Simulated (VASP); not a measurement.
# ZrHg (P4/mmm) in VASP: a series of runs

Runs on ZrHg. Level: PBEsol. Tasks: single point.

All numbers are computed with VASP 6.6.1; they aren't measurements. Logs are shortened: lines on timing, memory, paths and dates and some standing lists are left out, and cuts for length are marked.

## 1. The cell of the first run

Symmetry: P4/mmm, No. 123, tetragonal system. Conventional cell: a = 3.123 Å, b = 3.123 Å, c = 4.189 Å, α = 90.00°, β = 90.00°, γ = 90.00°. Zr (site symmetry 4/mmm) has 8 Hg at 3.04 Å and 4 Zr at 3.12 Å within 4.0 Å. Hg (site symmetry 4/mmm) has 8 Zr at 3.04 Å and 4 Hg at 3.12 Å within 4.0 Å.

## 2. Single point, PBEsol (uniaxial strain along c: -1.5 %, then relaxed in part)

Contents of INCAR:

```
SYSTEM = ZrHg
PREC = Accurate ; ENCUT = 520
EDIFF = 1E-6 ; ISMEAR = 0
SIGMA = 0.1 ; LREAL = .False.
LASPH = .True. ; NELM = 100
ALGO = Fast ; ISIF = 2
LWAVE = .False. ; LCHARG = .False.
GGA = PS ; NBANDS = 19
```

Contents of KPOINTS:

```
regular mesh
0
Gamma
  14 14 10
  0 0 0
```

Contents of POSCAR:

```
ZrHg
1.0
    3.1232833991      0.0000000000      0.0000000000
    0.0000000000      3.1232833991      0.0000000000
    0.0000000000      0.0000000000      4.1891930960
Zr Hg
1 1
Direct
    0.5000000000      0.5000000000      0.5000000000
    0.0000000000      0.0000000000      0.0000000000
```

Potentials or basis: VASP PAW PBE potentials, release 64 (Zr_sv, Hg).

Started as:

```bash
cat potpaw_PBE.64/Zr_sv/POTCAR potpaw_PBE.64/Hg/POTCAR > POTCAR
mpirun -np 1 vasp_std > vasp.out
```

OUTCAR:

```text
SYSTEM = ZrHg
   PREC = Accurate
   ENCUT = 520
   EDIFF = 1E-6
   ISMEAR = 0
   LREAL = .False.
   LASPH = .True.
   NELM = 100
   ISIF = 2
   GGA = PS

 ion  position               nearest neighbor table
   1  0.500  0.500  0.500-   2 3.04   2 3.04   2 3.04   2 3.04   2 3.04   2 3.04   2 3.04   2 3.04

   2  0.000  0.000  0.000-   1 3.04   1 3.04   1 3.04   1 3.04   1 3.04   1 3.04   1 3.04   1 3.04

  LATTYP: Found a simple tetragonal cell.
 ALAT       =     3.1232833991
 C/A-ratio  =     1.3412785715

  Lattice vectors:

 A1 = (   3.1232833991,   0.0000000000,   0.0000000000)
 A2 = (   0.0000000000,   3.1232833991,   0.0000000000)
 A3 = (   0.0000000000,   0.0000000000,   4.1891930960)

Analysis of symmetry for initial positions (statically):
=====================================================================
 Subroutine PRICEL returns:
 Original cell was already a primitive cell.

 Routine SETGRP: Setting up the symmetry group for a
 simple tetragonal supercell.

 Subroutine GETGRP returns: Found 16 space group operations
 (whereof 16 operations were pure point group operations)
 out of a pool of 16 trial point group operations.

The static configuration has the point symmetry D_4h.

Analysis of symmetry for dynamics (positions and initial velocities):
=====================================================================
 Subroutine PRICEL returns:
 Original cell was already a primitive cell.

 Routine SETGRP: Setting up the symmetry group for a
 simple tetragonal supercell.

 Subroutine GETGRP returns: Found 16 space group operations
 (whereof 16 operations were pure point group operations)
 out of a pool of 16 trial point group operations.

The dynamic configuration has the point symmetry D_4h.

 Subroutine INISYM returns: Found 16 space group operations
 (whereof 16 operations are pure point group operations),
 and found     1 'primitive' translations

----------------------------------------------------------------------------------------

                                     Primitive cell

  volume of cell :      40.8652

  direct lattice vectors                    reciprocal lattice vectors
     3.123283399  0.000000000  0.000000000     0.320175877  0.000000000  0.000000000
     0.000000000  3.123283399  0.000000000     0.000000000  0.320175877  0.000000000
     0.000000000  0.000000000  4.189193096     0.000000000  0.000000000  0.238709455

  length of vectors
     3.123283399  3.123283399  4.189193096     0.320175877  0.320175877  0.238709455

  position of ions in fractional coordinates (direct lattice)
     0.500000000  0.500000000  0.500000000
     0.000000000  0.000000000  0.000000000

  ion indices of the primitive-cell ions
   primitive index   ion index
                 1           1
                 2           2

----------------------------------------------------------------------------------------

 KPOINTS: regular mesh

Automatic generation of k-mesh.
 Grid dimensions read from file:
 generate k-points for:   14   14   10

 Generating k-lattice:

  Cartesian coordinates                     Fractional coordinates (reciprocal lattice)
     0.022869705  0.000000000  0.000000000     0.071428571  0.000000000  0.000000000
     0.000000000  0.022869705  0.000000000     0.000000000  0.071428571  0.000000000
     0.000000000  0.000000000  0.023870945     0.000000000  0.000000000  0.100000000

  Length of vectors
     0.022869705  0.022869705  0.023870945

  Shift w.r.t. Gamma in fractional coordinates (k-lattice)
     0.000000000  0.000000000  0.000000000

 Subroutine IBZKPT returns following result:
 ===========================================

 Found    216 irreducible k-points:

 Following reciprocal coordinates:
            Coordinates               Weight
  0.000000  0.000000  0.000000      1.000000
  0.071429  0.000000  0.000000      4.000000
  0.142857  0.000000  0.000000      4.000000
  0.214286  0.000000  0.000000      4.000000
  0.285714  0.000000  0.000000      4.000000
  0.357143  0.000000  0.000000      4.000000
[... 16 lines left out ...]
  0.285714  0.214286  0.000000      8.000000
  0.357143  0.214286  0.000000      8.000000
 [... further k-points ...]
   k-points           NKPTS =    216   k-points in BZ     NKDIM =    216   number of bands    NBANDS=     19
   number of dos      NEDOS =    301   number of ions     NIONS =      2
   total plane-waves  NPLWV =  18432
   dimension x,y,z NGX =    24 NGY =   24 NGZ =   32
   dimension x,y,z NGXF=    48 NGYF=   48 NGZF=   64
   ions per type =               1   1
   NGX,Y,Z   is equivalent  to a cutoff of  12.77, 12.77, 12.70 a.u.
   NGXF,Y,Z  is equivalent  to a cutoff of  25.55, 25.55, 25.40 a.u.
 SYSTEM =  ZrHg
   PREC   = accura    normal or accurate (medium, high low for compatibility)
   ISTART =      0    job   : 0-new  1-cont  2-samecut
   ICHARG =      2    charge: 1-file 2-atom 10-const
   ISPIN  =      1    spin polarized calculation?
   LNONCOLLINEAR =      F non collinear calculations
   LSORBIT =      F    spin-orbit coupling
   LASPH  =      T    aspherical Exc in radial PAW
   ENCUT  =  520.0 eV  38.22 Ry    6.18 a.u.   5.81  5.81  7.79*2*pi/ulx,y,z
   NELM   =    100;   NELMIN=  2; NELMDL= -5     # of ELM steps
   EDIFF  = 0.1E-05   stopping-criterion for ELM
   LREAL  =      F    real-space projection
   EDIFFG = 0.1E-04   stopping-criterion for IOM
   NSW    =      0    number of steps for IOM
   IBRION =     -1    ionic relax: 0-MD 1-quasi-New 2-CG
   NFREE  =      0    steps in history (QN), initial steepest desc. (CG)
   ISIF   =      2    stress and relaxation
   ISYM   =      2    0-nonsym 1-usesym 2-fastsym
   POTIM  = 0.5000    time-step for ionic-motion
   TEBEG  =    0.0;   TEEND  =   0.0 temperature during run
   PSTRESS=    0.0 pullay stress
   NELECT =      24.0000    total number of electrons
   NUPDOWN=      -1.0000    fix difference up-down
   EMIN   =  10.00;   EMAX   =-10.00  energy-range for DOS
   EFERMI =   0.00;   METHOD = LEGACY
   ISMEAR =     0;   SIGMA  =   0.10  broadening in eV -4-tet -1-fermi 0-gaus
   EFERMI_NEDOS =   21; number of points for ismear=-14 and -15
   IALGO  =     68    algorithm
   IMIX   =      4    mixing-type and parameters
     AMIX     =   0.40;   BMIX     =  1.00
     AMIX_MAG =   1.60;   BMIX_MAG =  1.00
  volume/ion in A,a.u.               =      20.43       137.89
  Fermi-wavevector in a.u.,A,eV,Ry     =   1.370969  2.590755 25.572899  1.879555
  Thomas-Fermi vector in A             =   2.496707
   LORBIT       =      0    0 simple, 1 ext, 2 COOP (PROOUT), +10 PAW based schemes
   GGA     = PS    functional components
   LHFCALC =     F    Hartree Fock is set to
   AEXX    =    0.0000 exact exchange contribution
   IVDW    =     0    specifies the selected vdW correction
   LEPSILON=     F    determine dielectric tensor
   LRPA    =     F    only Hartree local field effects (RPA)
 non-spin polarized calculation
 RMM-DIIS sequential band-by-band and
 Gauss-broadening in eV      SIGMA  =   0.10
  energy-cutoff  :      520.00
  volume of cell :       40.87
 maximum number of plane-waves:      1120
 NGX is ok and might be reduce to    24
   NGX = 11   NGY = 11   NGZ = 15

 number of electron      23.9999998 magnetization

 Free energy of the ion-electron system (eV)
  ---------------------------------------------------
  ext. energy  EPLUGINS =         0.00000000
  ---------------------------------------------------
  free energy    TOTEN  =       -10.25494528 eV

  energy without entropy =      -10.24262181  energy(sigma->0) =      -10.24878354

 E-fermi :   7.2003     XC(G=0): -11.8693

 val. band max:        7.1998281541   @ k =   0.2857   0.1429   0.2000
 cond. band min:       7.2017555224   @ k =   0.2857   0.0714   0.2000
 fundamental gap:      0.0019273683
 Fermi energy:         7.2002567309

 k-point     1 :       0.0000    0.0000    0.0000
  band No.  band energies     occupation
      1     -41.6180      2.00000
      2     -19.8041      2.00000
      3     -19.3019      2.00000
      4     -19.3019      2.00000
      5      -1.8118      2.00000
      6      -1.1439      2.00000
[... 11 lines left out ...]
     18      15.1496      0.00000
     19      15.8074      0.00000

 k-point     2 :       0.0714    0.0000    0.0000
  band No.  band energies     occupation
      1     -41.6148      2.00000
      2     -19.8007      2.00000
      3     -19.3370      2.00000
      4     -19.2991      2.00000
      5      -1.7119      2.00000
      6      -1.1013      2.00000
[... 11 lines left out ...]
     18      15.4473      0.00000
     19      16.3348      0.00000

 k-point     3 :       0.1429    0.0000    0.0000
  band No.  band energies     occupation
      1     -41.6059      2.00000
      2     -19.7912      2.00000
      3     -19.4343      2.00000
      4     -19.2911      2.00000
      5      -1.4526      2.00000
      6      -0.9462      2.00000
[... 11 lines left out ...]
     18      16.1865      0.00000
     19      16.6239      0.00000

 k-point     4 :       0.2143    0.0000    0.0000
  band No.  band energies     occupation
      1     -41.5929      2.00000
      2     -19.7775      2.00000
      3     -19.5720      2.00000
      4     -19.2795      2.00000
      5      -1.1997      2.00000
      6      -0.5556      2.00000
[... 11 lines left out ...]
     18      16.5548      0.00000
     19      17.1730      0.00000

 k-point     5 :       0.2857    0.0000    0.0000
  band No.  band energies     occupation
      1     -41.5784      2.00000
      2     -19.7621      2.00000
      3     -19.7214      2.00000
      4     -19.2665      2.00000
      5      -1.0483      2.00000
      6      -0.3148      2.00000
[... 11 lines left out ...]
     18      16.2478      0.00000
     19      18.3221      0.00000
[... 334 lines left out ...]
      2     -19.9548      2.00000
      3     -19.7197      2.00000
      4     -19.3664      2.00000
      5      -0.5555      2.00000
      6      -0.5501      2.00000
[... 11 lines left out ...]
     18      17.6606      0.00000
     19      17.6761      0.00000

 k-point    22 :       0.2143    0.2143    0.0000
  band No.  band energies     occupation
      1     -41.5681      2.00000
      2     -19.7488      2.00000
      3     -19.5544      2.00000
      4     -19.5297      2.00000
      5      -0.5146      2.00000
      6      -0.4412      2.00000
[... 11 lines left out ...]
     18      14.2474      0.00000
     19      17.6907      0.00000

 k-point    23 :       0.2857    0.2143    0.0000
  band No.  band energies     occupation
      1     -41.5539      2.00000
      2     -19.7322      2.00000
      3     -19.6884      2.00000
      4     -19.5238      2.00000
      5      -0.4799      2.00000
      6      -0.3872      2.00000
[... 11 lines left out ...]
     18      14.9283      0.00000
     19      17.6275      0.00000

 k-point    24 :       0.3571    0.2143    0.0000
  band No.  band energies     occupation
      1     -41.5411      2.00000
      2     -19.8161      2.00000
      3     -19.7173      2.00000
      4     -19.5088      2.00000
      5      -0.5092      2.00000
      6      -0.5023      2.00000
[... 11 lines left out ...]
     18      15.6405      0.00000
     19      17.4056      0.00000

 [... further k-points ...]
[... 5 lines left out ...]
  --------------------------------------------------------------------------------------
  -------------------------------------------------------------------------------------
  Total        0.1227107      0.1227107      0.4274108      0.0000000     -0.0000000      0.0000000
  in kB        4.8110482      4.8110482     16.7572547      0.0000000     -0.0000000      0.0000000
  external PRESSURE =       8.7931170 kB  Pullay stress =       0.0000000 kB

 VOLUME and BASIS-vectors are now :
 -----------------------------------------------------------------------------
  energy-cutoff  :      520.00
  volume of cell :       40.87
      direct lattice vectors                 reciprocal lattice vectors
     3.123283399  0.000000000  0.000000000     0.320175877  0.000000000  0.000000000
     0.000000000  3.123283399  0.000000000     0.000000000  0.320175877  0.000000000
     0.000000000  0.000000000  4.189193096     0.000000000  0.000000000  0.238709455

 POSITION                                       TOTAL-FORCE (eV/Angst)
 -----------------------------------------------------------------------------------
      1.56164      1.56164      2.09460         0.000000      0.000000      0.000000
      0.00000      0.00000      0.00000         0.000000      0.000000      0.000000
 -----------------------------------------------------------------------------------
    total drift:                               -0.000000      0.000000     -0.000000

  FREE ENERGIE OF THE ION-ELECTRON SYSTEM (eV)
  ---------------------------------------------------
  free  energy   TOTEN  =       -10.2549452763 eV

  energy  without entropy=      -10.2426218085  energy(sigma->0) =      -10.24878354
```

It took 74 s on 1 thread of Intel Xeon Platinum 8488C (Sapphire Rapids), shared host; peak memory 0.28 GiB.

What came out:

* Free energy: -10.2549 eV
* Pressure: 0.9 GPa
* Band gap on the k mesh: zero (band 12 reaches 8.03 eV, above the bottom of band 13 at 6.57 eV)

Caveat: the cell differs from its parent crystal (uniaxial strain along c: -1.5 %, then relaxed in part); the PAW data sets were made with another functional, which shifts forces and pressure a little; spin-orbit coupling is left out, which moves the levels of the heavy elements.

(Part 1 of 2 ends here.)
